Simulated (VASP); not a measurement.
# InSn3Sb4 (P-43m) in VASP: a series of runs

InSn3Sb4 is run at these levels: PBE; tasks: single point, relaxation of cell and atoms.

Everything below comes from runs of VASP 6.6.1. Logs are shortened: lines on timing, memory, paths and dates and some standing lists are left out, and cuts for length are marked.

### 1 The cell of the first run

It takes space group P-43m (No. 215, cubic). The conventional cell has a = 6.848 Å, b = 6.848 Å, c = 6.848 Å, α = 90.00°, β = 90.00°, γ = 90.00°. Within 3.9 Å of Sn (site symmetry -42m) lie 4 Sb at 2.97 Å. In (site symmetry -43m) has 4 Sb at 2.95 Å within 3.9 Å. Within 3.9 Å of Sb (site symmetry 3m) lie 1 In at 2.95 Å and 3 Sn at 2.97 Å.

### 2 Single point, PBE

File INCAR:

```
PREC     = Accurate       # precision mode
ENCUT    = 520            # plane-wave cutoff, eV
EDIFF    = 1E-7           # SCF threshold, eV
ISMEAR   = 0              # smearing method
SIGMA    = 0.1            # smearing width, eV
LREAL    = F              # projectors in reciprocal space
LASPH    = T              # aspherical terms in the spheres
NELM     = 100            # most SCF steps
ALGO     = Normal         # electronic algorithm
ISIF     = 2              # what is computed and relaxed
LWAVE    = F              # write WAVECAR
LCHARG   = F              # write CHGCAR
GGA      = PE             # functional
NBANDS   = 48             # bands
```

File KPOINTS:

```
Automatic mesh
0
Gamma
  6 6 6
```

File POSCAR:

```
InSn3Sb4
1.0
    6.8479327633      0.0000000000      0.0000000000
    0.0000000000     -6.8479327633      0.0000000000
    0.0000000000      0.0000000000     -6.8479327633
Sn In Sb
3 1 4
Direct
    0.0000000000      0.5000000000      0.5000000000
    0.5000000000      0.0000000000      0.5000000000
    0.0000000000      0.0000000000      0.0000000000
    0.5000000000      0.5000000000      0.0000000000
    0.2510436925      0.2510436925      0.2489563075
    0.7489563075      0.7489563075      0.2489563075
    0.7489563075      0.2510436925      0.7510436925
    0.2510436925      0.7489563075      0.7510436925
```

Potentials or basis: VASP PAW PBE potentials, release 64 (Sn_d, In_d, Sb).

Started as:

```bash
cat potpaw_PBE.64/Sn_d/POTCAR potpaw_PBE.64/In_d/POTCAR potpaw_PBE.64/Sb/POTCAR > POTCAR
mpirun -np 1 vasp_std > vasp.out
```

OUTCAR:

```text
PREC = Accurate
   ENCUT = 520
   EDIFF = 1E-7
   ISMEAR = 0
   LREAL = F
   LASPH = T
   NELM = 100
   ISIF = 2
   GGA = PE

 ion  position               nearest neighbor table
   1  0.000  0.500  0.500-   5 2.97   6 2.97   7 2.97   8 2.97
   2  0.500  0.000  0.500-   5 2.97   6 2.97   7 2.97   8 2.97
   3  0.000  0.000  0.000-   5 2.97   6 2.97   7 2.97   8 2.97
   4  0.500  0.500  0.000-   5 2.95   6 2.95   7 2.95   8 2.95
   5  0.251  0.251  0.249-   4 2.95   2 2.97   3 2.97   1 2.97
   6  0.749  0.749  0.249-   4 2.95   2 2.97   3 2.97   1 2.97
   7  0.749  0.251  0.751-   4 2.95   2 2.97   3 2.97   1 2.97
   8  0.251  0.749  0.751-   4 2.95   2 2.97   3 2.97   1 2.97

  LATTYP: Found a simple cubic cell.
 ALAT       =     6.8479327633

  Lattice vectors:

 A1 = (   6.8479327633,   0.0000000000,   0.0000000000)
 A2 = (   0.0000000000,  -6.8479327633,   0.0000000000)
 A3 = (   0.0000000000,   0.0000000000,  -6.8479327633)

Analysis of symmetry for initial positions (statically):
=====================================================================
 Subroutine PRICEL returns:
 Original cell was already a primitive cell.

 Routine SETGRP: Setting up the symmetry group for a
 simple cubic supercell.

 Subroutine GETGRP returns: Found 24 space group operations
 (whereof  8 operations were pure point group operations)
 out of a pool of 48 trial point group operations.

The static configuration has the point symmetry D_2d.
 The point group associated with its full space group is T_d .

Analysis of symmetry for dynamics (positions and initial velocities):
=====================================================================
 Subroutine PRICEL returns:
 Original cell was already a primitive cell.

 Routine SETGRP: Setting up the symmetry group for a
 simple cubic supercell.

 Subroutine GETGRP returns: Found 24 space group operations
 (whereof  8 operations were pure point group operations)
 out of a pool of 48 trial point group operations.

The dynamic configuration has the point symmetry D_2d.
 The point group associated with its full space group is T_d .

 Subroutine INISYM returns: Found 24 space group operations
 (whereof  8 operations are pure point group operations),
 and found     1 'primitive' translations

----------------------------------------------------------------------------------------

                                     Primitive cell

  volume of cell :     321.1282

  direct lattice vectors                    reciprocal lattice vectors
     6.847932763  0.000000000  0.000000000     0.146029471  0.000000000  0.000000000
     0.000000000 -6.847932763  0.000000000     0.000000000 -0.146029471  0.000000000
     0.000000000  0.000000000 -6.847932763     0.000000000  0.000000000 -0.146029471

  length of vectors
     6.847932763  6.847932763  6.847932763     0.146029471  0.146029471  0.146029471

  position of ions in fractional coordinates (direct lattice)
     0.000000000  0.500000000  0.500000000
     0.500000000  0.000000000  0.500000000
     0.000000000  0.000000000  0.000000000
     0.500000000  0.500000000  0.000000000
     0.251043692  0.251043692  0.248956308
     0.748956308  0.748956308  0.248956308
     0.748956308  0.251043692  0.751043692
     0.251043692  0.748956308  0.751043692

  ion indices of the primitive-cell ions
   primitive index   ion index
                 1           1
                 2           2
                 3           3
                 4           4
                 5           5
                 6           6
                 7           7
                 8           8

----------------------------------------------------------------------------------------

 KPOINTS: Automatic mesh

Automatic generation of k-mesh.
 Grid dimensions read from file:
 generate k-points for:    6    6    6

 Generating k-lattice:

  Cartesian coordinates                     Fractional coordinates (reciprocal lattice)
     0.024338245  0.000000000  0.000000000     0.166666667  0.000000000  0.000000000
     0.000000000 -0.024338245  0.000000000     0.000000000  0.166666667  0.000000000
     0.000000000  0.000000000 -0.024338245     0.000000000  0.000000000  0.166666667

  Length of vectors
     0.024338245  0.024338245  0.024338245

  Shift w.r.t. Gamma in fractional coordinates (k-lattice)
     0.000000000  0.000000000  0.000000000

 Subroutine IBZKPT returns following result:
 ===========================================

 Found     20 irreducible k-points:

 Following reciprocal coordinates:
            Coordinates               Weight
  0.000000  0.000000  0.000000      1.000000
  0.166667  0.000000  0.000000      6.000000
  0.333333  0.000000  0.000000      6.000000
  0.500000  0.000000  0.000000      3.000000
  0.166667  0.166667  0.000000     12.000000
  0.333333  0.166667  0.000000     24.000000
[... 12 lines left out ...]
  0.500000  0.500000  0.333333      6.000000
  0.500000  0.500000  0.500000      1.000000
   k-points           NKPTS =     20   k-points in BZ     NKDIM =     20   number of bands    NBANDS=     48
   number of dos      NEDOS =    301   number of ions     NIONS =      8
   total plane-waves  NPLWV = 157464
   dimension x,y,z NGX =    54 NGY =   54 NGZ =   54
   dimension x,y,z NGXF=   108 NGYF=  108 NGZF=  108
   ions per type =               3   1   4
   NGX,Y,Z   is equivalent  to a cutoff of  13.11, 13.11, 13.11 a.u.
   NGXF,Y,Z  is equivalent  to a cutoff of  26.22, 26.22, 26.22 a.u.
 SYSTEM =  unknown system
   PREC   = accura    normal or accurate (medium, high low for compatibility)
   ISTART =      0    job   : 0-new  1-cont  2-samecut
   ICHARG =      2    charge: 1-file 2-atom 10-const
   ISPIN  =      1    spin polarized calculation?
   LNONCOLLINEAR =      F non collinear calculations
   LSORBIT =      F    spin-orbit coupling
   LASPH  =      T    aspherical Exc in radial PAW
   ENCUT  =  520.0 eV  38.22 Ry    6.18 a.u.  12.73 12.73 12.73*2*pi/ulx,y,z
   NELM   =    100;   NELMIN=  2; NELMDL= -5     # of ELM steps
   EDIFF  = 0.1E-06   stopping-criterion for ELM
   LREAL  =      F    real-space projection
   EDIFFG = 0.1E-05   stopping-criterion for IOM
   NSW    =      0    number of steps for IOM
   IBRION =     -1    ionic relax: 0-MD 1-quasi-New 2-CG
   NFREE  =      0    steps in history (QN), initial steepest desc. (CG)
   ISIF   =      2    stress and relaxation
   ISYM   =      2    0-nonsym 1-usesym 2-fastsym
   POTIM  = 0.5000    time-step for ionic-motion
   TEBEG  =    0.0;   TEEND  =   0.0 temperature during run
   PSTRESS=    0.0 pullay stress
   NELECT =      75.0000    total number of electrons
   NUPDOWN=      -1.0000    fix difference up-down
   EMIN   =  10.00;   EMAX   =-10.00  energy-range for DOS
   EFERMI =   0.00;   METHOD = LEGACY
   ISMEAR =     0;   SIGMA  =   0.10  broadening in eV -4-tet -1-fermi 0-gaus
   EFERMI_NEDOS =   21; number of points for ismear=-14 and -15
   IALGO  =     38    algorithm
   IMIX   =      4    mixing-type and parameters
     AMIX     =   0.40;   BMIX     =  1.00
     AMIX_MAG =   1.60;   BMIX_MAG =  1.00
  volume/ion in A,a.u.               =      40.14       270.89
  Fermi-wavevector in a.u.,A,eV,Ry     =   1.008175  1.905174 13.829180  1.016416
  Thomas-Fermi vector in A             =   2.141025
   LORBIT       =      0    0 simple, 1 ext, 2 COOP (PROOUT), +10 PAW based schemes
   GGA     = PE    functional components
   LHFCALC =     F    Hartree Fock is set to
   AEXX    =    0.0000 exact exchange contribution
   IVDW    =     0    specifies the selected vdW correction
   LEPSILON=     F    determine dielectric tensor
   LRPA    =     F    only Hartree local field effects (RPA)
 non-spin polarized calculation
 Gauss-broadening in eV      SIGMA  =   0.10
  energy-cutoff  :      520.00
  volume of cell :      321.13
 maximum number of plane-waves:      8709
 NGX is ok and might be reduce to    54
   NGX = 25   NGY = 25   NGZ = 25

 number of electron      75.0000044 magnetization

 Free energy of the ion-electron system (eV)
  ---------------------------------------------------
  ext. energy  EPLUGINS =         0.00000000
  ---------------------------------------------------
  free energy    TOTEN  =       -29.76687149 eV

  energy without entropy =      -29.73937379  energy(sigma->0) =      -29.75312264

 E-fermi :   4.5961     XC(G=0):  -8.0921

 val. band max:        4.5835380666   @ k =   0.5000   0.0000   0.0000
 cond. band min:       4.5986565992   @ k =   0.3333   0.0000   0.0000
 fundamental gap:      0.0151185325
 Fermi energy:         4.5960936166

 k-point     1 :       0.0000    0.0000    0.0000
  band No.  band energies     occupation
      1     -17.3568      2.00000
      2     -17.3568      2.00000
      3     -17.3568      2.00000
      4     -17.3472      2.00000
      5     -17.3472      2.00000
      6     -17.3472      2.00000
[... 40 lines left out ...]
     47       8.7977      0.00000
     48       9.8062      0.00000

 k-point     2 :       0.1667    0.0000    0.0000
  band No.  band energies     occupation
      1     -17.3567      2.00000
      2     -17.3563      2.00000
      3     -17.3563      2.00000
      4     -17.3478      2.00000
      5     -17.3478      2.00000
      6     -17.3472      2.00000
[... 40 lines left out ...]
     47       9.1798      0.00000
     48       9.3475      0.00000

 k-point     3 :       0.3333    0.0000    0.0000
  band No.  band energies     occupation
      1     -17.3566      2.00000
      2     -17.3552      2.00000
      3     -17.3552      2.00000
      4     -17.3490      2.00000
      5     -17.3490      2.00000
      6     -17.3472      2.00000
[... 856 lines left out ...]
     47       7.1823      0.00000
     48       7.1823      0.00000

 k-point    20 :       0.5000    0.5000    0.5000
  band No.  band energies     occupation
      1     -17.3538      2.00000
      2     -17.3538      2.00000
      3     -17.3538      2.00000
      4     -17.3503      2.00000
      5     -17.3503      2.00000
      6     -17.3503      2.00000
[... 40 lines left out ...]
     47       7.1120      0.00000
     48       7.1120      0.00000

------------------------ aborting loop because EDIFF is reached ----------------------------------------

  FORCE on cell =-STRESS in cart. coord.  units (eV):
  Direction    XX          YY          ZZ          XY          YZ          ZX
  --------------------------------------------------------------------------------------
  -------------------------------------------------------------------------------------
  Total       -0.0339522     -0.0339522     -0.0339522      0.0000000      0.0000000      0.0000000
  in kB       -0.1693946     -0.1693946     -0.1693946      0.0000000      0.0000000      0.0000000
  external PRESSURE =      -0.1693946 kB  Pullay stress =       0.0000000 kB

 VOLUME and BASIS-vectors are now :
 -----------------------------------------------------------------------------
  energy-cutoff  :      520.00
  volume of cell :      321.13
      direct lattice vectors                 reciprocal lattice vectors
     6.847932763  0.000000000  0.000000000     0.146029471  0.000000000  0.000000000
     0.000000000 -6.847932763  0.000000000     0.000000000 -0.146029471  0.000000000
     0.000000000  0.000000000 -6.847932763     0.000000000  0.000000000 -0.146029471

 POSITION                                       TOTAL-FORCE (eV/Angst)
 -----------------------------------------------------------------------------------
      0.00000     -3.42397     -3.42397         0.000000     -0.000000     -0.000000
      3.42397      0.00000     -3.42397         0.000000     -0.000000     -0.000000
      0.00000      0.00000      0.00000         0.000000     -0.000000     -0.000000
      3.42397     -3.42397      0.00000         0.000000     -0.000000     -0.000000
      1.71913     -1.71913     -1.70484         0.001108     -0.001108      0.001108
      5.12880     -5.12880     -1.70484        -0.001108      0.001108      0.001108
      5.12880     -1.71913     -5.14310        -0.001108     -0.001108     -0.001108
      1.71913     -5.12880     -5.14310         0.001108      0.001108     -0.001108
 -----------------------------------------------------------------------------------
    total drift:                                0.000000     -0.000000      0.000000

  FREE ENERGIE OF THE ION-ELECTRON SYSTEM (eV)
  ---------------------------------------------------
  free  energy   TOTEN  =       -29.7668714945 eV

  energy  without entropy=      -29.7393737902  energy(sigma->0) =      -29.75312264
```

It took 3.8 min on 1 thread of Intel Xeon 6975P-C (Granite Rapids), shared host; peak memory 0.58 GiB.

Results:

| Property | Result |
| --- | --- |
| Free energy | -29.7669 eV |
| Pressure | 0.0 GPa |
| Band gap on the k mesh | zero (an odd number of electrons rules out a gap without spin polarisation) |

Levels at points of the mesh, in eV from the Fermi level:
| k point | band 34 | band 35 | band 36 | band 37 | band 38 | band 39 | band 40 | band 41 |
| --- | --- | --- | --- | --- | --- | --- | --- | --- |
| (0.00, 0.00, 0.00) | -2.95 | -1.25 | -1.25 | -1.25 | -0.21 | -0.21 | 0.14 | 0.14 |
| (0.50, 0.00, 0.00) | -2.53 | -2.26 | -2.26 | -0.01 | 0.14 | 0.48 | 0.83 | 1.25 |
| (0.50, 0.50, 0.00) | -2.26 | -1.98 | -1.98 | -0.08 | -0.08 | 0.16 | 0.41 | 2.45 |
| (0.50, 0.50, 0.50) | -1.93 | -1.93 | -1.93 | -1.47 | -1.47 | -1.47 | -0.87 | 2.03 |

Caveat: spin-orbit coupling is left out, which moves the levels of the heavy elements.

(Continued in part 2 of 2.)
